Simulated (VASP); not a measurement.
Set up this calculation in VASP 6.6.1, as the native input.

```
Task                   : relaxation of cell and atoms
Functional             : RPBE
Potentials or basis    : VASP PAW PBE potentials, release 64 (Zn, Ni)
Cutoff                 : 600 eV
k mesh                 : 8 × 8 × 8
Occupations            : methfessel-paxton, width 0.1 eV
Spin                   : collinear spin, ferrimagnetic start
Starting moments       : [0.0, 0.0, 1.0, -0.5] μB
Hubbard terms          : Ni d U = 6.2 eV, J = 1.0 eV
LDAUTYPE               : 1
Hund's J               : 1
Supercell matrix       : [0, 1, 1, 1, 0, 1, 1, 1, 0]
Further INCAR settings : ALGO = Normal; EDIFF = 1e-06; IBRION = 2; EDIFFG = -0.01; NSW = 60; ISIF = 3
```

The structure of ZnNi lies in POSCAR:

```
ZnNi
1.0
    0.0000000000      2.9083000000      2.9083000000
    2.9083000000      0.0000000000      2.9083000000
    2.9083000000      2.9083000000      0.0000000000
Zn Ni
2 2
Direct
    0.2500000000      0.2500000000      0.2500000000
    0.7500000000      0.7500000000      0.7500000000
    0.0000000000      0.0000000000      0.0000000000
    0.5000000000      0.5000000000      0.5000000000
```

One way to write it, as run:

INCAR

```
SYSTEM = ZnNi
ALGO = Normal
EDIFF = 1E-6
EDIFFG = -0.01
ENCUT = 600
GGA = RP
IBRION = 2
ISIF = 3
ISMEAR = 1
ISPIN = 2
LASPH = .TRUE.
LCHARG = .FALSE.
LDAU = .TRUE.
LDAUJ = 0 1
LDAUL = -1 2
LDAUPRINT = 1
LDAUTYPE = 1
LDAUU = 0 6.2
LMAXMIX = 4
LORBIT = 11
LREAL = .FALSE.
LWAVE = .FALSE.
MAGMOM = 0 0 1 -0.5
NELM = 150
NSW = 60
PREC = Accurate
SIGMA = 0.1
```

KPOINTS

```
k-points
0
G
  8 8 8
  0 0 0
```

Potentials or basis: VASP PAW PBE potentials, release 64 (Zn, Ni).

Run with:

```bash
$ cat potpaw_PBE.64/Zn/POTCAR potpaw_PBE.64/Ni/POTCAR > POTCAR
$ mpirun -np 1 vasp_std > vasp.out
```

Results of the run:

- Relaxed volume: 12.12 Å³/atom
- Relaxed cell: a = 4.093 Å, b = 4.093 Å, c = 4.093 Å, α = 60.00°, β = 60.00°, γ = 60.00°
- Space group after relaxing (to 0.05 Å): Pm-3m (No. 221)
- Energy gained by relaxing: 1.0 meV/atom
- Ionic steps: 3
- Pressure after relaxing: 0.0 GPa
- Band gap on the k mesh: none (metal or under the smearing width)
- Net moment: 0.55 μB per cell
- Site moments: Zn -0.01; Ni +0.31 μB
- Valence electrons inside the program's atomic spheres: Zn 10.84; Ni 9.46

Caveat: the PAW data sets were made with another functional, which shifts forces and pressure a little; the U is typed as a test and isn't derived for this compound.

Wall time 4.5 min on 1 thread of Intel(R) Xeon(R) Platinum 8259CL CPU @ 2.50GHz (Skylake/Cascade Lake), with other jobs on the host, peak memory 0.28 GiB.
